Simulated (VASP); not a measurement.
# Sr2MgReO6 (I4/m) in VASP: a series of runs

Sr2MgReO6 is run at these levels: r2SCAN; tasks: single point.

Program: VASP 6.6.1. These are calculated values, not measurements. Logs are shortened: lines on timing, memory, paths and dates and some standing lists are left out, and cuts for length are marked.

### 1 The cell of the first run

It takes space group I4/m (No. 87, tetragonal). The conventional cell has a = 5.519 Å, b = 5.519 Å, c = 7.891 Å, α = 90.00°, β = 90.00°, γ = 90.00°. Within 3.4 Å of Sr (site symmetry -4) lie 12 O at 2.60 to 2.96 Å and 4 Mg at 3.39 Å and 4 Re at 3.39 Å. Within 2.7 Å of Mg (site symmetry 4/m) lie 6 O at 2.03 Å. Re (site symmetry 4/m) has 6 O at 1.90 to 1.91 Å within 2.5 Å. O (site symmetry 4) has 1 Re at 1.91 Å and 1 Mg at 2.03 Å within 2.5 Å. O (site symmetry m) has 1 Re at 1.90 Å and 1 Mg at 2.03 Å within 2.5 Å.

### 2 Single point, r2SCAN

File POSCAR:

```
Sr2MgReO6
1.0
   -2.7594442466      2.7594442466      3.9453542459
    2.7594442466     -2.7594442466      3.9453542459
    2.7594442466      2.7594442466     -3.9453542459
Sr Mg Re O
2 1 1 6
Direct
    0.2500000000      0.7500000000      0.5000000000
    0.7500000000      0.2500000000      0.5000000000
    0.5000000000      0.5000000000      0.0000000000
    0.0000000000      0.0000000000      0.0000000000
    0.2424440000      0.2424440000      0.0000000000
    0.7575560000      0.7575560000      0.0000000000
    0.7261560000      0.7909560000      0.5171130000
    0.2738440000      0.2090430000      0.4828870000
    0.7909560000      0.2738440000      0.0648000000
    0.2090430000      0.7261560000      0.9352000000
```

File INCAR.step1:

```
SYSTEM = Sr2MgReO6
PREC     = Accurate       ! precision mode
ENCUT    = 660            ! plane-wave cutoff, eV
ISMEAR   = -1             ! smearing method
SIGMA    = 0.1            ! smearing width, eV
LREAL    = .FALSE.        ! projectors in reciprocal space
LASPH    = .TRUE.         ! aspherical terms in the spheres
NELM     = 120            ! most SCF steps
NBANDS   = 44             ! bands
GGA      = PE             ! functional
ALGO     = Normal         ! electronic algorithm
EDIFF    = 1E-5           ! SCF threshold, eV
LWAVE    = .TRUE.         ! write WAVECAR
LCHARG   = .FALSE.        ! write CHGCAR
GGA_COMPAT= .FALSE.
```

File INCAR.step2:

```
SYSTEM = Sr2MgReO6
PREC     = Accurate       ! precision mode
ENCUT    = 660            ! plane-wave cutoff, eV
EDIFF    = 1E-6           ! SCF threshold, eV
ISMEAR   = -1             ! smearing method
SIGMA    = 0.1            ! smearing width, eV
LREAL    = .FALSE.        ! projectors in reciprocal space
LASPH    = .TRUE.         ! aspherical terms in the spheres
NELM     = 120            ! most SCF steps
ALGO     = Normal         ! electronic algorithm
ISIF     = 2              ! what is computed and relaxed
LWAVE    = .FALSE.        ! write WAVECAR
LCHARG   = .FALSE.        ! write CHGCAR
METAGGA  = R2SCAN         ! meta-GGA
LMIXTAU  = .TRUE.       
NBANDS   = 44             ! bands
ISTART   = 1            
GGA_COMPAT= .FALSE.
```

File KPOINTS:

```
regular mesh
0
G
  7 7 7
  0 0 0
```

Potentials or basis: VASP PAW PBE potentials, release 64 (Sr_sv, Mg, Re, O).

Launch:

```bash
$ cat potpaw_PBE.64/Sr_sv/POTCAR potpaw_PBE.64/Mg/POTCAR potpaw_PBE.64/Re/POTCAR potpaw_PBE.64/O/POTCAR > POTCAR
$ cp INCAR.step1 INCAR
$ mpirun -np 1 vasp_std > vasp.out
$ cp INCAR.step2 INCAR
$ mpirun -np 1 vasp_std > vasp.out
```

OUTCAR:

```text
SYSTEM = Sr2MgReO6
   PREC = Accurate
   ENCUT = 660
   EDIFF = 1E-6
   ISMEAR = -1
   LREAL = .FALSE.
   LASPH = .TRUE.
   NELM = 120
   ISIF = 2
   METAGGA = R2SCAN
   ISTART = 1

 ion  position               nearest neighbor table
   1  0.250  0.750  0.500-   7 2.60   8 2.60   9 2.60  10 2.60   6 2.76   5 2.76   6 2.76   5 2.76
                            10 2.96   9 2.96   7 2.96   8 2.96   4 3.39   3 3.39   3 3.39   4 3.39
   2  0.750  0.250  0.500-  10 2.60   8 2.60   9 2.60   7 2.60   6 2.76   5 2.76   6 2.76   5 2.76
                             7 2.96   9 2.96  10 2.96   8 2.96   4 3.39   3 3.39   4 3.39   3 3.39
   3  0.500  0.500  0.000-   5 2.03   6 2.03   9 2.03   7 2.03  10 2.03   8 2.03   1 3.39   1 3.39
                             2 3.39   1 3.39   2 3.39   2 3.39   1 3.39   2 3.39
   4  0.000  0.000  0.000-  10 1.90   7 1.90   8 1.90   9 1.90   5 1.91   6 1.91   1 3.39   2 3.39
                             2 3.39   1 3.39   1 3.39   2 3.39   2 3.39   1 3.39
   5  0.242  0.242  0.000-   4 1.91   3 2.03   2 2.76   1 2.76   1 2.76   2 2.76
   6  0.758  0.758  0.000-   4 1.91   3 2.03   1 2.76   2 2.76   2 2.76   1 2.76
   7  0.726  0.791  0.517-   4 1.90   3 2.03   1 2.60   2 2.60   2 2.96   1 2.96
   8  0.274  0.209  0.483-   4 1.90   3 2.03   2 2.60   1 2.60   1 2.96   2 2.96
   9  0.791  0.274  0.065-   4 1.90   3 2.03   1 2.60   2 2.60   1 2.96   2 2.96
  10  0.209  0.726  0.935-   4 1.90   3 2.03   2 2.60   1 2.60   1 2.96   2 2.96

  LATTYP: Found a body centered tetragonal cell.
 ALAT       =     5.5188884932
 C/A-ratio  =     1.4297640732

  Lattice vectors:

 A1 = (  -2.7594442466,   2.7594442466,   3.9453542459)
 A2 = (   2.7594442466,  -2.7594442466,   3.9453542459)
 A3 = (   2.7594442466,   2.7594442466,  -3.9453542459)

Analysis of symmetry for initial positions (statically):
=====================================================================
 Subroutine PRICEL returns:
 Original cell was already a primitive cell.

 Routine SETGRP: Setting up the symmetry group for a
 body centered tetragonal supercell.

 Subroutine GETGRP returns: Found  8 space group operations
 (whereof  8 operations were pure point group operations)
 out of a pool of 16 trial point group operations.

The static configuration has the point symmetry C_4h.

Analysis of symmetry for dynamics (positions and initial velocities):
=====================================================================
 Subroutine PRICEL returns:
 Original cell was already a primitive cell.

 Routine SETGRP: Setting up the symmetry group for a
 body centered tetragonal supercell.

 Subroutine GETGRP returns: Found  8 space group operations
 (whereof  8 operations were pure point group operations)
 out of a pool of 16 trial point group operations.
[... 124 lines left out ...]
   ISYM   =      2    0-nonsym 1-usesym 2-fastsym
   POTIM  = 0.5000    time-step for ionic-motion
   TEBEG  =    0.0;   TEEND  =   0.0 temperature during run
   PSTRESS=    0.0 pullay stress
   NELECT =      65.0000    total number of electrons
   NUPDOWN=      -1.0000    fix difference up-down
   EMIN   =  10.00;   EMAX   =-10.00  energy-range for DOS
   EFERMI =   0.00;   METHOD = LEGACY
   ISMEAR =    -1;   SIGMA  =   0.10  broadening in eV -4-tet -1-fermi 0-gaus
   EFERMI_NEDOS =   21; number of points for ismear=-14 and -15
   IALGO  =     38    algorithm
   IMIX   =      4    mixing-type and parameters
     AMIX     =   0.40;   BMIX     =  1.00
     AMIX_MAG =   1.60;   BMIX_MAG =  1.00
  volume/ion in A,a.u.               =      12.02        81.09
  Fermi-wavevector in a.u.,A,eV,Ry     =   1.333878  2.520664 24.207911  1.779231
  Thomas-Fermi vector in A             =   2.462703
   LORBIT       =      0    0 simple, 1 ext, 2 COOP (PROOUT), +10 PAW based schemes
   METAGGA = R2SCAN    functional components
   LHFCALC =     F    Hartree Fock is set to
   AEXX    =    0.0000 exact exchange contribution
   IVDW    =     0    specifies the selected vdW correction
   LEPSILON=     F    determine dielectric tensor
   LRPA    =     F    only Hartree local field effects (RPA)
 non-spin polarized calculation
  energy-cutoff  :      660.00
  volume of cell :      120.17
 maximum number of plane-waves:      4653
   NGX = 23   NGY = 23   NGZ = 23

 number of electron      65.0000003 magnetization

 Free energy of the ion-electron system (eV)
  ---------------------------------------------------
  ext. energy  EPLUGINS =         0.00000000
  ---------------------------------------------------
  free energy    TOTEN  =      -149.53547215 eV

  energy without entropy =     -149.38628358  energy(sigma->0) =     -149.46087786

 E-fermi :   5.2197     XC(G=0): -11.7148

 val. band max:        5.2064863149   @ k =   0.1429   0.0000  -0.0000
 cond. band min:       5.2226296069   @ k =  -0.1429   0.1429   0.1429
 fundamental gap:      0.0161432920
 Fermi energy:         5.2197363604

 k-point     1 :       0.0000    0.0000    0.0000
  band No.  band energies     occupation
      1     -31.0377      2.00000
      2     -30.9759      2.00000
      3     -16.2097      2.00000
      4     -15.3560      2.00000
      5     -15.1667      2.00000
      6     -14.7711      2.00000
[... 1117 lines left out ...]
     43      11.9830      0.00000
     44      12.2666      0.00000

 [... further k-points ...]
[... 5 lines left out ...]
  --------------------------------------------------------------------------------------
  -------------------------------------------------------------------------------------
  Total        3.4470969      3.4470969      3.5315466     -0.0000001      0.0000000      0.0000000
  in kB       45.9594507     45.9594507     47.0854019     -0.0000014      0.0000000      0.0000000
  external PRESSURE =      46.3347678 kB  Pullay stress =       0.0000000 kB

 VOLUME and BASIS-vectors are now :
 -----------------------------------------------------------------------------
  energy-cutoff  :      660.00
  volume of cell :      120.17
      direct lattice vectors                 reciprocal lattice vectors
    -2.759444247  2.759444247  3.945354246     0.000000000  0.181195906  0.126731332
     2.759444247 -2.759444247  3.945354246     0.181195906  0.000000000  0.126731332
     2.759444247  2.759444247 -3.945354246     0.181195906  0.181195906  0.000000000

 POSITION                                       TOTAL-FORCE (eV/Angst)
 -----------------------------------------------------------------------------------
      2.75944      0.00000      1.97268        -0.000000      0.000000     -0.000000
      0.00000      2.75944      1.97268         0.000000      0.000000     -0.000000
      0.00000      0.00000      3.94535        -0.000000      0.000000     -0.000000
      0.00000      0.00000      0.00000        -0.000000      0.000000     -0.000000
      0.00000      0.00000      1.91305         0.000000      0.000000      0.428409
      0.00000      0.00000      5.97765        -0.000000      0.000000     -0.428409
      1.60576      1.24813      3.94535        -0.374518     -0.373945     -0.000000
      1.15369      1.51131      0.00000         0.374518      0.373945      0.000000
     -1.24813      1.60575      3.94535         0.373945     -0.374518      0.000000
      4.00758      1.15369     -0.00000        -0.373945      0.374518     -0.000000
 -----------------------------------------------------------------------------------
    total drift:                                0.000455     -0.000193      0.009819

  FREE ENERGIE OF THE ION-ELECTRON SYSTEM (eV)
  ---------------------------------------------------
  free  energy   TOTEN  =      -149.5354721501 eV

  energy  without entropy=     -149.3862835759  energy(sigma->0) =     -149.46087786
```

OSZICAR.step1:

```text
N       E                     dE             d eps       ncg     rms          rms(c)
DAV:   1     0.467937871369E+03    0.46794E+03   -0.38860E+04  7076   0.180E+03
DAV:   2    -0.531505722726E+02   -0.52109E+03   -0.49473E+03  7792   0.448E+02
DAV:   3    -0.843579170949E+02   -0.31207E+02   -0.30940E+02  7576   0.122E+02
DAV:   4    -0.861549027493E+02   -0.17970E+01   -0.17925E+01  8440   0.132E+01
DAV:   5    -0.862188300141E+02   -0.63927E-01   -0.63826E-01  6104   0.281E+00    0.701E+01
DAV:   6    -0.722259856749E+02    0.13993E+02   -0.71502E+01  7752   0.736E+01    0.211E+01
DAV:   7    -0.716456050595E+02    0.58038E+00   -0.10299E+01  8304   0.420E+01    0.229E+01
DAV:   8    -0.713921159447E+02    0.25349E+00   -0.10594E+00  8328   0.153E+01    0.283E+00
DAV:   9    -0.713667445721E+02    0.25371E-01   -0.13183E-01  8336   0.406E+00    0.511E-01
DAV:  10    -0.713680187849E+02   -0.12742E-02   -0.20311E-02  7752   0.130E+00    0.349E-01
DAV:  11    -0.713676415256E+02    0.37726E-03   -0.25995E-03  7816   0.531E-01    0.112E-01
DAV:  12    -0.713676752834E+02   -0.33758E-04   -0.23227E-04  7680   0.153E-01    0.213E-02
DAV:  13    -0.713676870002E+02   -0.11717E-04   -0.24853E-05  4952   0.408E-02    0.219E-02
DAV:  14    -0.713676901085E+02   -0.31083E-05   -0.79024E-06  4148   0.312E-02
   1 F= -.71367690E+02 E0= -.71293945E+02  d E =-.147490E+00
```

Wall time 24 min (1 thread of Intel Xeon 8259CL, shared host); peak memory 0.62 GiB.

What came out:

```yaml
Free_energy: -149.5355 eV
Pressure: 4.6 GPa
Largest_force: 0.529 eV/Å
Band_gap_on_the_k_mesh: zero (an odd number of electrons rules out a gap without spin polarisation)
```

Forces on the atoms (eV/Å):
```
Sr   0.000  0.000  0.000
Sr   0.000  0.000  0.000
Mg   0.000  0.000  0.000
Re   0.000  0.000  0.000
O    0.000  0.000  0.428
O    0.000  0.000 -0.428
O   -0.375 -0.374  0.000
O    0.375  0.374  0.000
O    0.374 -0.375  0.000
O   -0.374  0.375  0.000
```

Caveat: the cell stands under pressure; the PAW data sets were made with another functional, which shifts forces and pressure a little; spin-orbit coupling is left out, which moves the levels of the heavy elements; an odd number of electrons without spin polarisation forces a metal; a magnetic or distorted state may lie lower.

[end of part 1 of 2]
